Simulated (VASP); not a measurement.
# SrGaSi (P-6m2) in VASP: further runs

Runs on SrGaSi. Level: PBEsol. Tasks: relaxation of cell and atoms, single point.

All numbers are computed with VASP 6.6.1; they aren't measurements. Logs are shortened: lines on timing, memory, paths and dates and some standing lists are left out, and cuts for length are marked.

## (1) The cell of the first run

It takes space group P-6m2 (No. 187, hexagonal). The conventional cell has a = 4.084 Å, b = 4.084 Å, c = 4.512 Å, α = 90.00°, β = 90.00°, γ = 120.00°. Sr (site symmetry -6m2) has 6 Ga at 3.26 Å and 6 Si at 3.26 Å and 6 Sr at 4.08 Å within 4.3 Å. Within 3.1 Å of Ga (site symmetry -6m2) lie 3 Si at 2.36 Å. Within 3.1 Å of Si (site symmetry -6m2) lie 3 Ga at 2.36 Å.

## (2) Relaxation of cell and atoms, PBEsol, target pressure 4 GPa, at which the enthalpy is minimised

File INCAR:

```
PREC = Accurate
ENCUT = 600
EDIFF = 1E-7
ISMEAR = 0
SIGMA = 0.1
LREAL = False
LASPH = True
NELM = 100
ALGO = Normal
ISIF = 3
LWAVE = False
LCHARG = False
GGA = PS
IBRION = 2
NSW = 70
EDIFFG = -0.008
PSTRESS = 40.0
```

File KPOINTS:

```
Automatic mesh
0
Gamma
  12 12 10
```

File POSCAR:

```
SrGaSi
1.0
    4.0837366427      0.0000000000      0.0000000000
   -2.0418683213      3.5366196749      0.0000000000
    0.0000000000      0.0000000000      4.5120597486
Sr Ga Si
1 1 1
Direct
    0.0000000000      0.0000000000      0.0000000000
    0.3333333333      0.6666666667      0.5000000000
    0.6666666667      0.3333333333      0.5000000000
```

Potentials or basis: VASP PAW PBE potentials, release 64 (Sr_sv, Ga_d, Si).

Run with:

```console
$ cat potpaw_PBE.64/Sr_sv/POTCAR potpaw_PBE.64/Ga_d/POTCAR potpaw_PBE.64/Si/POTCAR > POTCAR
$ mpirun -np 1 vasp_std > vasp.out
```

OUTCAR:

```text
PREC = Accurate
   ENCUT = 600
   EDIFF = 1E-7
   ISMEAR = 0
   LREAL = False
   LASPH = True
   NELM = 100
   ISIF = 3
   GGA = PS
   IBRION = 2
   NSW = 70
   EDIFFG = -0.008
   PSTRESS = 40.0

 ion  position               nearest neighbor table
   1  0.000  0.000  0.000-   2 3.26   3 3.26   2 3.26   3 3.26   2 3.26   2 3.26   3 3.26   3 3.26
                             3 3.26   3 3.26   2 3.26   2 3.26
   2  0.333  0.667  0.500-   3 2.36   3 2.36   3 2.36   1 3.26   1 3.26   1 3.26   1 3.26   1 3.26
                             1 3.26
   3  0.667  0.333  0.500-   2 2.36   2 2.36   2 2.36   1 3.26   1 3.26   1 3.26   1 3.26   1 3.26
                             1 3.26

  LATTYP: Found a hexagonal cell.
 ALAT       =     4.0837366427
 C/A-ratio  =     1.1048850950

  Lattice vectors:

 A1 = (   4.0837366427,   0.0000000000,   0.0000000000)
 A2 = (  -2.0418683213,   3.5366196749,   0.0000000000)
 A3 = (   0.0000000000,   0.0000000000,   4.5120597486)

Analysis of symmetry for initial positions (statically):
=====================================================================
 Subroutine PRICEL returns:
 Original cell was already a primitive cell.

 Routine SETGRP: Setting up the symmetry group for a
 hexagonal supercell.

 Subroutine GETGRP returns: Found 12 space group operations
 (whereof 12 operations were pure point group operations)
 out of a pool of 24 trial point group operations.

The static configuration has the point symmetry D_3h.

Analysis of symmetry for dynamics (positions and initial velocities):
=====================================================================
 Subroutine PRICEL returns:
 Original cell was already a primitive cell.

 Routine SETGRP: Setting up the symmetry group for a
 hexagonal supercell.

 Subroutine GETGRP returns: Found 12 space group operations
 (whereof 12 operations were pure point group operations)
 out of a pool of 24 trial point group operations.

The dynamic configuration has the point symmetry D_3h.

 Subroutine INISYM returns: Found 12 space group operations
 (whereof 12 operations are pure point group operations),
 and found     1 'primitive' translations

----------------------------------------------------------------------------------------

                                     Primitive cell

  volume of cell :      65.1660

  direct lattice vectors                    reciprocal lattice vectors
     4.083736643  0.000000000  0.000000000     0.244873773  0.141377939  0.000000000
    -2.041868321  3.536619675  0.000000000     0.000000000  0.282755878  0.000000000
     0.000000000  0.000000000  4.512059749     0.000000000  0.000000000  0.221628271

  length of vectors
     4.083736643  4.083736643  4.512059749     0.282755878  0.282755878  0.221628271

  position of ions in fractional coordinates (direct lattice)
     0.000000000  0.000000000  0.000000000
     0.333333333  0.666666667  0.500000000
     0.666666667  0.333333333  0.500000000

  ion indices of the primitive-cell ions
   primitive index   ion index
                 1           1
                 2           2
                 3           3

----------------------------------------------------------------------------------------

 KPOINTS: Automatic mesh

Automatic generation of k-mesh.
 Grid dimensions read from file:
 generate k-points for:   12   12   10

 Generating k-lattice:

  Cartesian coordinates                     Fractional coordinates (reciprocal lattice)
     0.020406148  0.011781495  0.000000000     0.083333333  0.000000000  0.000000000
     0.000000000  0.023562990  0.000000000     0.000000000  0.083333333  0.000000000
     0.000000000  0.000000000  0.022162827     0.000000000  0.000000000  0.100000000

  Length of vectors
     0.023562990  0.023562990  0.022162827

  Shift w.r.t. Gamma in fractional coordinates (k-lattice)
     0.000000000  0.000000000  0.000000000

 Subroutine IBZKPT returns following result:
 ===========================================

 Found    114 irreducible k-points:

 Following reciprocal coordinates:
            Coordinates               Weight
  0.000000  0.000000  0.000000      1.000000
  0.083333 -0.000000  0.000000      6.000000
  0.166667 -0.000000  0.000000      6.000000
  0.250000 -0.000000  0.000000      6.000000
  0.333333 -0.000000  0.000000      6.000000
  0.416667 -0.000000  0.000000      6.000000
[... 16 lines left out ...]
  0.250000 -0.000000  0.100000     12.000000
  0.333333 -0.000000  0.100000     12.000000
 [... further k-points ...]
   k-points           NKPTS =    114   k-points in BZ     NKDIM =    114   number of bands    NBANDS=     17
   number of dos      NEDOS =    301   number of ions     NIONS =      3
   total plane-waves  NPLWV =  46656
   dimension x,y,z NGX =    36 NGY =   36 NGZ =   36
   dimension x,y,z NGXF=    72 NGYF=   72 NGZF=   72
   ions per type =               1   1   1
   NGX,Y,Z   is equivalent  to a cutoff of  14.66, 14.66, 13.26 a.u.
   NGXF,Y,Z  is equivalent  to a cutoff of  29.31, 29.31, 26.53 a.u.
 SYSTEM =  unknown system
   PREC   = accura    normal or accurate (medium, high low for compatibility)
   ISTART =      0    job   : 0-new  1-cont  2-samecut
   ICHARG =      2    charge: 1-file 2-atom 10-const
   ISPIN  =      1    spin polarized calculation?
   LNONCOLLINEAR =      F non collinear calculations
   LSORBIT =      F    spin-orbit coupling
   LASPH  =      T    aspherical Exc in radial PAW
   ENCUT  =  600.0 eV  44.10 Ry    6.64 a.u.   8.16  8.16  9.01*2*pi/ulx,y,z
   NELM   =    100;   NELMIN=  2; NELMDL= -5     # of ELM steps
   EDIFF  = 0.1E-06   stopping-criterion for ELM
   LREAL  =      F    real-space projection
   EDIFFG = -.8E-02   stopping-criterion for IOM
   NSW    =     70    number of steps for IOM
   IBRION =      2    ionic relax: 0-MD 1-quasi-New 2-CG
   NFREE  =      1    steps in history (QN), initial steepest desc. (CG)
   ISIF   =      3    stress and relaxation
   ISYM   =      2    0-nonsym 1-usesym 2-fastsym
   POTIM  = 0.5000    time-step for ionic-motion
   TEBEG  =    0.0;   TEEND  =   0.0 temperature during run
   PSTRESS=   40.0 pullay stress
   NELECT =      27.0000    total number of electrons
   NUPDOWN=      -1.0000    fix difference up-down
   EMIN   =  10.00;   EMAX   =-10.00  energy-range for DOS
   EFERMI =   0.00;   METHOD = LEGACY
   ISMEAR =     0;   SIGMA  =   0.10  broadening in eV -4-tet -1-fermi 0-gaus
   EFERMI_NEDOS =   21; number of points for ismear=-14 and -15
   IALGO  =     38    algorithm
   IMIX   =      4    mixing-type and parameters
     AMIX     =   0.40;   BMIX     =  1.00
     AMIX_MAG =   1.60;   BMIX_MAG =  1.00
  volume/ion in A,a.u.               =      21.72       146.59
  Fermi-wavevector in a.u.,A,eV,Ry     =   1.220457  2.306329 20.266082  1.489515
  Thomas-Fermi vector in A             =   2.355674
   LORBIT       =      0    0 simple, 1 ext, 2 COOP (PROOUT), +10 PAW based schemes
   GGA     = PS    functional components
   LHFCALC =     F    Hartree Fock is set to
   AEXX    =    0.0000 exact exchange contribution
   IVDW    =     0    specifies the selected vdW correction
   LEPSILON=     F    determine dielectric tensor
   LRPA    =     F    only Hartree local field effects (RPA)
 conjugate gradient relaxation of ions
 non-spin polarized calculation
 Gauss-broadening in eV      SIGMA  =   0.10
  energy-cutoff  :      600.00
  volume of cell :       65.17
 maximum number of plane-waves:      2190
 NGX is ok and might be reduce to    36
   NGX = 17   NGY = 17   NGZ = 19

--------------------------------------- Ionic step        1  -------------------------------------------

 number of electron      27.0000000 magnetization

 Free energy of the ion-electron system (eV)
  ---------------------------------------------------
  ext. energy  EPLUGINS =         0.00000000
  ---------------------------------------------------
  free energy    TOTEN  =       -12.40094958 eV

  energy without entropy =      -12.39492037  energy(sigma->0) =      -12.39793497

------------------------ aborting loop because EDIFF is reached ----------------------------------------

  FORCE on cell =-STRESS in cart. coord.  units (eV):
  Direction    XX          YY          ZZ          XY          YZ          ZX
  --------------------------------------------------------------------------------------
  -------------------------------------------------------------------------------------
  Total        2.0433850      2.0433850      1.4730178      0.0000000     -0.0000000      0.0000000
  in kB       50.2388698     50.2388698     36.2157636      0.0000000     -0.0000000      0.0000000
  external PRESSURE =       5.5645011 kB  Pullay stress =      40.0000000 kB
[... 141 lines left out ...]
  enthalpy is  TOTEN    =       -10.7769189549 eV   P V=        1.6352137131

--------------------------------------- Ionic step        5  -------------------------------------------

 number of electron      26.9999992 magnetization

 Free energy of the ion-electron system (eV)
  ---------------------------------------------------
  ext. energy  EPLUGINS =         0.00000000
  ---------------------------------------------------
  free energy    TOTEN  =       -12.40879946 eV

  energy without entropy =      -12.40234737  energy(sigma->0) =      -12.40557341

 E-fermi :   5.1645     XC(G=0): -10.2085

 val. band max:        5.1638593362   @ k =   0.0833  -0.0000   0.0000
 cond. band min:       5.1722015626   @ k =   0.2500   0.0833   0.5000
 fundamental gap:      0.0083422264
 Fermi energy:         5.1644578493

 k-point     1 :       0.0000    0.0000    0.0000
  band No.  band energies     occupation
      1     -29.7335      2.00000
      2     -11.9444      2.00000
      3     -11.7201      2.00000
      4     -11.7201      2.00000
      5      -9.8941      2.00000
      6      -9.8941      2.00000
[... 9 lines left out ...]
     16       8.0355      0.00000
     17       8.0355      0.00000
[... 443 lines left out ...]
      1     -29.7186      2.00000
      2     -11.9643      2.00000
      3     -11.9254      2.00000
      4     -11.7670      2.00000
      5      -9.9198      2.00000
      6      -9.8740      2.00000
[... 9 lines left out ...]
     16       7.8263      0.00000
     17       8.8065      0.00000

 [... further k-points ...]

------------------------ aborting loop because EDIFF is reached ----------------------------------------

  FORCE on cell =-STRESS in cart. coord.  units (eV):
  Direction    XX          YY          ZZ          XY          YZ          ZX
  --------------------------------------------------------------------------------------
  -------------------------------------------------------------------------------------
  Total        1.6354360      1.6354360      1.6349134      0.0000000      0.0000000      0.0000000
  in kB       40.0898118     40.0898118     40.0770011      0.0000000      0.0000000      0.0000000
  external PRESSURE =       0.0855415 kB  Pullay stress =      40.0000000 kB
[... 18 lines left out ...]
  FREE ENERGIE OF THE ION-ELECTRON SYSTEM (eV)
  ---------------------------------------------------
  free  energy   TOTEN  =       -12.4087994568 eV

  energy  without entropy=      -12.4023473686  energy(sigma->0) =      -12.40557341

  enthalpy is  TOTEN    =       -10.7770272185 eV   P V=        1.6317722383

 reached required accuracy - stopping structural energy minimisation
```

Wall time 3.2 min (1 thread of Intel Xeon 6975P-C (Granite Rapids), shared host); peak memory 0.35 GiB.

Results:

```yaml
Free_energy: -12.4088 eV
Relaxed_volume: 21.79 Å³/atom
Relaxed_cell: a = 4.107 Å, b = 4.107 Å, c = 4.474 Å, α = 90.00°, β = 90.00°, γ = 120.00°
Space_group_after_relaxing_to_0.1_Å: P-6m2 (No. 187)
Energy_change_on_relaxing_the_run_minimises_the_enthalpy: -2.6 meV/atom
Ionic_steps: 5
Pressure_after_relaxing: 4.0 GPa
Band_gap_on_the_k_mesh: zero (an odd number of electrons rules out a gap without spin polarisation)
```

Step by step:
| step | energy change (eV) | largest force (eV/Å) | pressure (GPa) | volume (Å³) |
| --- | --- | --- | --- | --- |
| 1 | 0.0000 | 0.0000 | 4.56 | 65.17 |
| 2 | -0.0199 | 0.0000 | 3.50 | 65.88 |
| 3 | -0.0160 | 0.0000 | 3.74 | 65.71 |
| 4 | -0.0112 | 0.0000 | 3.90 | 65.50 |
| 5 | -0.0078 | 0.0000 | 4.01 | 65.36 |

Final structure:
```yaml
crystal:
  lattice:
    - [4.10723, 0.00000, 0.00000]
    - [-2.05361, 3.55696, 0.00000]
    - [0.00000, 0.00000, 4.47386]
  atoms:
    - { symbol: Sr, position: [0.00000, 0.00000, 0.00000] }
    - { symbol: Ga, position: [0.33333, 0.66667, 0.50000] }
    - { symbol: Si, position: [0.66667, 0.33333, 0.50000] }
```

Caveat: the cell is relaxed towards a set pressure, so the run minimises the enthalpy, not the energy; the PAW data sets were made with another functional, which shifts forces and pressure a little.

## (3) Single point, PBEsol

This run uses another cell than the first one, of 22.77 Å³/atom.

File INCAR:

```
  PREC = Accurate
  ENCUT = 520
  EDIFF = 1E-6
  ISMEAR = 0
  SIGMA = 0.1
  LREAL = F
  LASPH = T
  NELM = 100
  ALGO = Normal
  ISIF = 2
  LWAVE = F
  LCHARG = F
  GGA = PS
  NBANDS = 20
```

File KPOINTS:

```
regular mesh
0
Gamma
  12 12 10
```

File POSCAR:

```
SrGaSi
1.0
    4.1481890445      0.0000000000      0.0000000000
   -2.0740945222      3.5924370922      0.0000000000
    0.0000000000      0.0000000000      4.5832722467
Sr Ga Si
1 1 1
Direct
    0.0000000000      0.0000000000      0.0000000000
    0.3333333333      0.6666666667      0.5000000000
    0.6666666667      0.3333333333      0.5000000000
```

Potentials or basis: VASP PAW PBE potentials, release 64 (Sr_sv, Ga_d, Si).

Run with:

```console
$ cat potpaw_PBE.64/Sr_sv/POTCAR potpaw_PBE.64/Ga_d/POTCAR potpaw_PBE.64/Si/POTCAR > POTCAR
$ mpirun -np 1 vasp_std > vasp.out
```

Wall time 61 s (1 thread of Intel Xeon 6975P-C (Granite Rapids), shared host); peak memory 0.31 GiB.

Results (log left out):

```
Free energy            : -12.4555 eV
Pressure               : 1.1 GPa
Band gap on the k mesh : zero (an odd number of electrons rules out a gap without spin polarisation)
```

Levels at points of the mesh, in eV from the Fermi level:
```csv
k point,band 10,band 11,band 12,band 13,band 14,band 15,band 16,band 17
"(0.00, 0.00, 0.00)",-10.56,-1.78,-1.34,-1.34,-0.14,0.26,2.79,2.79
"(0.50, 0.00, 0.00)",-8.28,-7.06,-2.36,-1.56,-0.71,1.59,2.98,3.38
"(0.00, 0.00, 0.50)",-9.84,-4.46,-0.85,-0.85,0.79,1.27,1.27,2.74
"(0.50, 0.00, 0.50)",-8.50,-6.44,-2.80,-1.89,-1.32,0.90,4.10,5.51
```

Caveat: the PAW data sets were made with another functional, which shifts forces and pressure a little.

The gap in the log of VASP goes by the Fermi energy; the results here count the filled bands.